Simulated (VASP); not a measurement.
FeCuNi:

```
Cu Ni Fe
1.0
     2.47292    0.00000    0.00000
    -1.23646    2.14161    0.00000
     0.00000    0.00000    6.17562
Cu Ni Fe
1 1 1
Direct
  0.33333 0.66667 0.99986
  0.66667 0.33333 0.65777
  0.00000 0.00000 0.34238
```

The cell comes from a database or a generator and needn't be the stable form of this composition.

```yaml
Program: VASP 6.6.1
Task: single point
Functional: PBE
Potentials_or_basis: VASP PAW PBE potentials, release 64 (Cu, Ni, Fe)
Cutoff: 520 eV
k_mesh: 12 × 12 × 5
Occupations: fermi-dirac, width 0.05 eV
Spin: collinear spin, ferromagnetic start
Starting_moments: "[0.6, 1.0, 3.0] μB"
```

On this cell: pressure 11.2 GPa; largest force 0.527 eV/Å; net moment 3.03 μB per cell; site moments Cu +0.04; Ni +0.60; Fe +2.38 μB; band gap on the k mesh none (metal or under the smearing width).

The same run follows on a disturbed copy (atoms moved at random, drawn with an rms of 0.05 Å):

```
Cu Ni Fe
1.0
     2.47292    0.00000    0.00000
    -1.23646    2.14161    0.00000
     0.00000    0.00000    6.17562
Cu Ni Fe
1 1 1
Direct
  0.33881 0.67875 0.00784
  0.68487 0.34891 0.66027
  0.98565 0.99555 0.33721
```

**Question.** What does the disturbed cell give?

**Answer.** The energy (extrapolated to zero smearing) moves by +7.7 meV/atom; pressure 11.2 GPa; largest force 0.790 eV/Å; net moment 3.03 μB per cell; site moments Cu +0.05; Ni +0.60; Fe +2.38 μB; band gap on the k mesh none (metal or under the smearing width).

Forces in eV/Å, atoms in the order of the input:
```
Cu  -0.018 -0.034 -0.789
Ni  -0.087 -0.062  0.332
Fe   0.105  0.096  0.458
```

Stress tensor (GPa, compression positive):
```
11.64 -0.05 -0.08
-0.05 11.60 -0.07
-0.08 -0.07 10.35
```

Run times: of two timed runs behind this (PBE single point; inputs of 3 atoms), the shorter took 1.8 min of wall time and the longer 7.7 min, on one MPI rank of Intel Xeon Platinum 8488C (Sapphire Rapids). Launch command: `mpirun -np 1 vasp_std > vasp.out`. The hosts were shared with other jobs, which can slow a run.
